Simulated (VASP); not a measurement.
A run of VASP 6.6.1:

The input INCAR:

```
SYSTEM = TiSeS
ALGO = Normal
EDIFF = 1E-7
ENCUT = 520
GGA = PS
ISIF = 2
ISMEAR = -1
LASPH = .TRUE.
LCHARG = .FALSE.
LREAL = .FALSE.
LWAVE = .FALSE.
NBANDS = 19
NELM = 60
PREC = Accurate
SIGMA = 0.05
```

File KPOINTS:

```
k-points
0
G
  9 9 5
  0 0 0
```

Contents of POSCAR:

```
TiSeS
1.0
    3.4882679803      0.0000000000      0.0000000000
   -1.7441339901      3.0209286861      0.0000000000
    0.0000000000      0.0000000000      6.1818937500
Se Ti S
1 1 1
Direct
    0.6671300000      0.3216940000      0.2439620000
    0.3251480000      0.6568700000      0.9934580000
    0.0138260000      0.0243400000      0.7710970000
```

Potentials or basis: VASP PAW PBE potentials, release 64 (Se, Ti_sv, S).

The run is started by

```console
$ cat potpaw_PBE.64/Se/POTCAR potpaw_PBE.64/Ti_sv/POTCAR potpaw_PBE.64/S/POTCAR > POTCAR
$ mpirun -np 1 vasp_std > vasp.out
```

Hardware: 1 thread of Intel(R) Xeon(R) Platinum 8488C (Sapphire Rapids) (shared host).

**Question.** How long does it take, and how much memory?

**Answer.** Run time: 2.5 min on 1 thread of Intel(R) Xeon(R) Platinum 8488C (Sapphire Rapids), with other jobs on the host, peak memory 0.39 GiB. Counts: scf iterations 17, k points 203.
